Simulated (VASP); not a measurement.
# K2Pt (Fm-3m) in VASP: a series of runs

Runs on K2Pt. Level: PBEsol. Tasks: single point, relaxation of cell and atoms.

All numbers are computed with VASP 6.6.1; they aren't measurements. Logs are shortened: lines on timing, memory, paths and dates and some standing lists are left out, and cuts for length are marked.

## 1. The cell of the first run

It takes space group Fm-3m (No. 225, cubic). The conventional cell has a = 7.474 Å, b = 7.474 Å, c = 7.474 Å, α = 90.00°, β = 90.00°, γ = 90.00°. K (site symmetry -43m) has 4 Pt at 3.24 Å and 6 K at 3.74 Å within 4.3 Å. Pt (site symmetry m-3m) has 8 K at 3.24 Å within 4.3 Å.

## 2. Single point, PBEsol

File INCAR:

```
SYSTEM = K2Pt
PREC = Accurate
ENCUT = 500
EDIFF = 1E-6
ISMEAR = 0
SIGMA = 0.05
LREAL = .FALSE.
LASPH = .TRUE.
NELM = 120
ALGO = Normal
ISIF = 2
LWAVE = .FALSE.
LCHARG = .FALSE.
GGA = PS
NBANDS = 21
GGA_COMPAT = .FALSE.
```

File KPOINTS:

```
Automatic mesh
0
G
  6 6 6
  0 0 0
```

File POSCAR:

```
K2Pt
1.0
    0.0000000000      3.7369856202      3.7369856202
    3.7369856202      0.0000000000      3.7369856202
    3.7369856202      3.7369856202      0.0000000000
K Pt
2 1
Direct
    0.7500000000      0.7500000000      0.7500000000
    0.2500000000      0.2500000000      0.2500000000
    0.0000000000      0.0000000000      0.0000000000
```

Potentials or basis: VASP PAW PBE potentials, release 64 (K_sv, Pt).

Launch:

```sh
> cat potpaw_PBE.64/K_sv/POTCAR potpaw_PBE.64/Pt/POTCAR > POTCAR
> mpirun -np 1 vasp_std > vasp.out
```

OUTCAR:

```text
SYSTEM = K2Pt
   PREC = Accurate
   ENCUT = 500
   EDIFF = 1E-6
   ISMEAR = 0
   LREAL = .FALSE.
   LASPH = .TRUE.
   NELM = 120
   ISIF = 2
   GGA = PS

 ion  position               nearest neighbor table
   1  0.750  0.750  0.750-   3 3.24   3 3.24   3 3.24   3 3.24   2 3.74   2 3.74   2 3.74   2 3.74
                             2 3.74   2 3.74
   2  0.250  0.250  0.250-   3 3.24   3 3.24   3 3.24   3 3.24   1 3.74   1 3.74   1 3.74   1 3.74
                             1 3.74   1 3.74
   3  0.000  0.000  0.000-   1 3.24   1 3.24   1 3.24   2 3.24   2 3.24   2 3.24   2 3.24   1 3.24

  LATTYP: Found a face centered cubic cell.
 ALAT       =     7.4739712404

  Lattice vectors:

 A1 = (   0.0000000000,   3.7369856202,   3.7369856202)
 A2 = (   3.7369856202,   0.0000000000,   3.7369856202)
 A3 = (   3.7369856202,   3.7369856202,   0.0000000000)

Analysis of symmetry for initial positions (statically):
=====================================================================
 Subroutine PRICEL returns:
 Original cell was already a primitive cell.

 Routine SETGRP: Setting up the symmetry group for a
 face centered cubic supercell.

 Subroutine GETGRP returns: Found 48 space group operations
 (whereof 48 operations were pure point group operations)
 out of a pool of 48 trial point group operations.

The static configuration has the point symmetry O_h .

Analysis of symmetry for dynamics (positions and initial velocities):
=====================================================================
 Subroutine PRICEL returns:
 Original cell was already a primitive cell.

 Routine SETGRP: Setting up the symmetry group for a
 face centered cubic supercell.

 Subroutine GETGRP returns: Found 48 space group operations
 (whereof 48 operations were pure point group operations)
 out of a pool of 48 trial point group operations.

The dynamic configuration has the point symmetry O_h .

 Subroutine INISYM returns: Found 48 space group operations
 (whereof 48 operations are pure point group operations),
 and found     1 'primitive' translations

----------------------------------------------------------------------------------------

                                     Primitive cell

  volume of cell :     104.3745

  direct lattice vectors                    reciprocal lattice vectors
     0.000000000  3.736985620  3.736985620    -0.133797678  0.133797678  0.133797678
     3.736985620  0.000000000  3.736985620     0.133797678 -0.133797678  0.133797678
     3.736985620  3.736985620  0.000000000     0.133797678  0.133797678 -0.133797678

  length of vectors
     5.284895746  5.284895746  5.284895746     0.231744377  0.231744377  0.231744377

  position of ions in fractional coordinates (direct lattice)
     0.750000000  0.750000000  0.750000000
     0.250000000  0.250000000  0.250000000
     0.000000000  0.000000000  0.000000000

  ion indices of the primitive-cell ions
   primitive index   ion index
                 1           1
                 2           2
                 3           3

----------------------------------------------------------------------------------------

 KPOINTS: Automatic mesh

Automatic generation of k-mesh.
 Grid dimensions read from file:
 generate k-points for:    6    6    6

 Generating k-lattice:

  Cartesian coordinates                     Fractional coordinates (reciprocal lattice)
    -0.022299613  0.022299613  0.022299613     0.166666667  0.000000000  0.000000000
     0.022299613 -0.022299613  0.022299613     0.000000000  0.166666667  0.000000000
     0.022299613  0.022299613 -0.022299613     0.000000000  0.000000000  0.166666667

  Length of vectors
     0.038624063  0.038624063  0.038624063

  Shift w.r.t. Gamma in fractional coordinates (k-lattice)
     0.000000000  0.000000000  0.000000000

 Subroutine IBZKPT returns following result:
 ===========================================

 Found     16 irreducible k-points:

 Following reciprocal coordinates:
            Coordinates               Weight
  0.000000  0.000000  0.000000      1.000000
  0.166667  0.000000  0.000000      8.000000
  0.333333  0.000000  0.000000      8.000000
  0.500000  0.000000  0.000000      4.000000
  0.166667  0.166667  0.000000      6.000000
  0.333333  0.166667  0.000000     24.000000
[... 8 lines left out ...]
 -0.333333  0.333333  0.166667     24.000000
 -0.333333  0.500000  0.166667     12.000000
   k-points           NKPTS =     16   k-points in BZ     NKDIM =     16   number of bands    NBANDS=     21
   number of dos      NEDOS =    301   number of ions     NIONS =      3
   total plane-waves  NPLWV =  64000
   dimension x,y,z NGX =    40 NGY =   40 NGZ =   40
   dimension x,y,z NGXF=    80 NGYF=   80 NGZF=   80
   ions per type =               2   1
   NGX,Y,Z   is equivalent  to a cutoff of  12.58, 12.58, 12.58 a.u.
   NGXF,Y,Z  is equivalent  to a cutoff of  25.17, 25.17, 25.17 a.u.
 SYSTEM =  K2Pt
   PREC   = accura    normal or accurate (medium, high low for compatibility)
   ISTART =      0    job   : 0-new  1-cont  2-samecut
   ICHARG =      2    charge: 1-file 2-atom 10-const
   ISPIN  =      1    spin polarized calculation?
   LNONCOLLINEAR =      F non collinear calculations
   LSORBIT =      F    spin-orbit coupling
   LASPH  =      T    aspherical Exc in radial PAW
   ENCUT  =  500.0 eV  36.75 Ry    6.06 a.u.   9.64  9.64  9.64*2*pi/ulx,y,z
   NELM   =    120;   NELMIN=  2; NELMDL= -5     # of ELM steps
   EDIFF  = 0.1E-05   stopping-criterion for ELM
   LREAL  =      F    real-space projection
   EDIFFG = 0.1E-04   stopping-criterion for IOM
   NSW    =      0    number of steps for IOM
   IBRION =     -1    ionic relax: 0-MD 1-quasi-New 2-CG
   NFREE  =      0    steps in history (QN), initial steepest desc. (CG)
   ISIF   =      2    stress and relaxation
   ISYM   =      2    0-nonsym 1-usesym 2-fastsym
   POTIM  = 0.5000    time-step for ionic-motion
   TEBEG  =    0.0;   TEEND  =   0.0 temperature during run
   PSTRESS=    0.0 pullay stress
   NELECT =      28.0000    total number of electrons
   NUPDOWN=      -1.0000    fix difference up-down
   EMIN   =  10.00;   EMAX   =-10.00  energy-range for DOS
   EFERMI =   0.00;   METHOD = LEGACY
   ISMEAR =     0;   SIGMA  =   0.05  broadening in eV -4-tet -1-fermi 0-gaus
   EFERMI_NEDOS =   21; number of points for ismear=-14 and -15
   IALGO  =     38    algorithm
   IMIX   =      4    mixing-type and parameters
     AMIX     =   0.40;   BMIX     =  1.00
     AMIX_MAG =   1.60;   BMIX_MAG =  1.00
  volume/ion in A,a.u.               =      34.79       234.78
  Fermi-wavevector in a.u.,A,eV,Ry     =   1.055835  1.995239 15.167607  1.114788
  Thomas-Fermi vector in A             =   2.191048
   LORBIT       =      0    0 simple, 1 ext, 2 COOP (PROOUT), +10 PAW based schemes
   GGA     = PS    functional components
   LHFCALC =     F    Hartree Fock is set to
   AEXX    =    0.0000 exact exchange contribution
   IVDW    =     0    specifies the selected vdW correction
   LEPSILON=     F    determine dielectric tensor
   LRPA    =     F    only Hartree local field effects (RPA)
 non-spin polarized calculation
 Gauss-broadening in eV      SIGMA  =   0.05
  energy-cutoff  :      500.00
  volume of cell :      104.37
 maximum number of plane-waves:      2685
 NGX is ok and might be reduce to    40
   NGX = 19   NGY = 19   NGZ = 19

 number of electron      28.0000001 magnetization

 Free energy of the ion-electron system (eV)
  ---------------------------------------------------
  ext. energy  EPLUGINS =         0.00000000
  ---------------------------------------------------
  free energy    TOTEN  =        -8.77555696 eV

  energy without entropy =       -8.77555696  energy(sigma->0) =       -8.77555696

 E-fermi :   0.6533     XC(G=0):  -7.9001

 val. band max:        0.3604730992   @ k =   0.5000   0.5000   0.0000
 cond. band min:       1.7543434206   @ k =   0.5000   0.0000   0.0000
 fundamental gap:      1.3938703214
 Fermi energy:         0.6533218314

 k-point     1 :       0.0000    0.0000    0.0000
  band No.  band energies     occupation
      1     -29.1346      2.00000
      2     -29.0569      2.00000
      3     -12.8210      2.00000
      4     -12.8210      2.00000
      5     -12.8210      2.00000
      6     -12.5713      2.00000
[... 13 lines left out ...]
     20       6.3531      0.00000
     21       9.6455      0.00000

 k-point     2 :       0.1667    0.0000    0.0000
  band No.  band energies     occupation
      1     -29.1292      2.00000
      2     -29.0619      2.00000
      3     -12.8075      2.00000
      4     -12.8055      2.00000
      5     -12.8055      2.00000
      6     -12.5995      2.00000
[... 13 lines left out ...]
     20       7.0668      0.00000
     21       8.5094      0.00000

 k-point     3 :       0.3333    0.0000    0.0000
  band No.  band energies     occupation
      1     -29.1144      2.00000
      2     -29.0758      2.00000
      3     -12.7734      2.00000
      4     -12.7623      2.00000
      5     -12.7623      2.00000
      6     -12.6622      2.00000
[... 13 lines left out ...]
     20       7.0701      0.00000
     21       7.6143      0.00000
[... 265 lines left out ...]
 k-point    15 :      -0.3333    0.3333    0.1667
  band No.  band energies     occupation
      1     -29.0947      2.00000
      2     -29.0945      2.00000
      3     -12.8809      2.00000
      4     -12.8628      2.00000
      5     -12.7071      2.00000
      6     -12.7046      2.00000
[... 13 lines left out ...]
     20       6.8780      0.00000
     21       7.1417      0.00000

 k-point    16 :      -0.3333    0.5000    0.1667
  band No.  band energies     occupation
      1     -29.1008      2.00000
      2     -29.0882      2.00000
      3     -12.9180      2.00000
      4     -12.8760      2.00000
      5     -12.7828      2.00000
      6     -12.6259      2.00000
[... 13 lines left out ...]
     20       6.7499      0.00000
     21       7.2631      0.00000

------------------------ aborting loop because EDIFF is reached ----------------------------------------

  FORCE on cell =-STRESS in cart. coord.  units (eV):
  Direction    XX          YY          ZZ          XY          YZ          ZX
  --------------------------------------------------------------------------------------
  -------------------------------------------------------------------------------------
  Total        0.0342622      0.0342622      0.0342622      0.0000000     -0.0000000      0.0000000
  in kB        0.5259336      0.5259336      0.5259336      0.0000000     -0.0000000      0.0000000
  external PRESSURE =       0.5259336 kB  Pullay stress =       0.0000000 kB

 VOLUME and BASIS-vectors are now :
 -----------------------------------------------------------------------------
  energy-cutoff  :      500.00
  volume of cell :      104.37
      direct lattice vectors                 reciprocal lattice vectors
     0.000000000  3.736985620  3.736985620    -0.133797678  0.133797678  0.133797678
     3.736985620  0.000000000  3.736985620     0.133797678 -0.133797678  0.133797678
     3.736985620  3.736985620  0.000000000     0.133797678  0.133797678 -0.133797678

 POSITION                                       TOTAL-FORCE (eV/Angst)
 -----------------------------------------------------------------------------------
      5.60548      5.60548      5.60548        -0.000000     -0.000000     -0.000000
      1.86849      1.86849      1.86849         0.000000      0.000000      0.000000
      0.00000      0.00000      0.00000         0.000000     -0.000000      0.000000
 -----------------------------------------------------------------------------------
    total drift:                               -0.000000     -0.000000      0.000000

  FREE ENERGIE OF THE ION-ELECTRON SYSTEM (eV)
  ---------------------------------------------------
  free  energy   TOTEN  =        -8.7755569565 eV

  energy  without entropy=       -8.7755569565  energy(sigma->0) =       -8.77555696
```

Run time: 47 s. Hardware: 1 thread of Intel Xeon Platinum 8259CL at 2.50GHz (Skylake/Cascade Lake), shared host; peak memory 0.25 GiB.

Results:

```
Free energy            : -8.7756 eV
Pressure               : 0.1 GPa
Band gap on the k mesh : 1.39 eV (least direct gap 1.46 eV)
```

Caveat: the PAW data sets were made with another functional, which shifts forces and pressure a little; spin-orbit coupling is left out, which moves the levels of the heavy elements.

## 3. Relaxation of cell and atoms, PBEsol

This run uses another cell than the first one, of 36.05 Å³/atom.

File INCAR:

```
PREC     = Accurate       # precision mode
ENCUT    = 500            # plane-wave cutoff, eV
EDIFF    = 1E-7           # SCF threshold, eV
ISMEAR   = 0              # smearing method
SIGMA    = 0.05           # smearing width, eV
LREAL    = False          # projectors in reciprocal space
LASPH    = True           # aspherical terms in the spheres
NELM     = 120            # most SCF steps
ALGO     = Normal         # electronic algorithm
ISIF     = 3              # what is computed and relaxed
LWAVE    = False          # write WAVECAR
LCHARG   = False          # write CHGCAR
GGA      = PS             # functional
IBRION   = 2              # ionic algorithm
NSW      = 50             # ionic steps
EDIFFG   = -0.01          # ionic threshold
GGA_COMPAT= False        
NELMIN   = 4
```

File KPOINTS:

```
Automatic mesh
0
Gamma
  6 6 6
```

File POSCAR:

```
K2Pt
1.0
    0.0000000000      3.7814630000      3.7814630000
    3.7814630000      0.0000000000      3.7814630000
    3.7814630000      3.7814630000      0.0000000000
K Pt
2 1
Direct
    0.7500000000      0.7500000000      0.7500000000
    0.2500000000      0.2500000000      0.2500000000
    0.0000000000      0.0000000000      0.0000000000
```

Potentials or basis: VASP PAW PBE potentials, release 64 (K_sv, Pt).

Launch:

```sh
> cat potpaw_PBE.64/K_sv/POTCAR potpaw_PBE.64/Pt/POTCAR > POTCAR
> mpirun -np 1 vasp_std > vasp.out
```

It took 96 s on 1 thread of Intel Xeon Platinum 8259CL at 2.50GHz (Skylake/Cascade Lake), shared host; peak memory 0.25 GiB.

It converged, with:

```yaml
Free_energy: -8.7764 eV
Relaxed_volume: 34.92 Å³/atom
Relaxed_cell: a = 5.292 Å, b = 5.292 Å, c = 5.292 Å, α = 60.00°, β = 60.00°, γ = 60.00°
Space_group_after_relaxing_to_0.1_Å: Fm-3m (No. 225)
Energy_gained_by_relaxing: 1.8 meV/atom
Ionic_steps: 3
Pressure_after_relaxing: 0.0 GPa
Band_gap_on_the_k_mesh: 1.39 eV (least direct gap 1.46 eV)
```

The path:
| step | energy change (eV) | largest force (eV/Å) | pressure (GPa) | volume (Å³) |
| --- | --- | --- | --- | --- |
| 1 | 0.0000 | 0.0000 | -0.51 | 108.15 |
| 2 | -0.0042 | 0.0000 | -0.25 | 106.37 |
| 3 | -0.0055 | 0.0000 | 0.00 | 104.77 |

Final structure:
```
K Pt
1.0
     0.00000    3.74167    3.74167
     3.74167    0.00000    3.74167
     3.74167    3.74167    0.00000
K Pt
2 1
Direct
  0.75000 0.75000 0.75000
  0.25000 0.25000 0.25000
  0.00000 0.00000 0.00000
```

Levels at points of the mesh, in eV from the valence-band top:
```tsv
k point	band 12	band 13	band 14	band 15	band 16	band 17
(0.00, 0.00, 0.00)	-0.05	-0.05	-0.05	3.54	3.54	3.54
(0.50, 0.00, 0.00)	-0.14	-0.07	-0.07	1.39	4.23	4.23
(0.50, 0.50, 0.00)	-0.05	-0.05	0.00	1.62	3.82	4.28
```

Caveat: the PAW data sets were made with another functional, which shifts forces and pressure a little; spin-orbit coupling is left out, which moves the levels of the heavy elements.
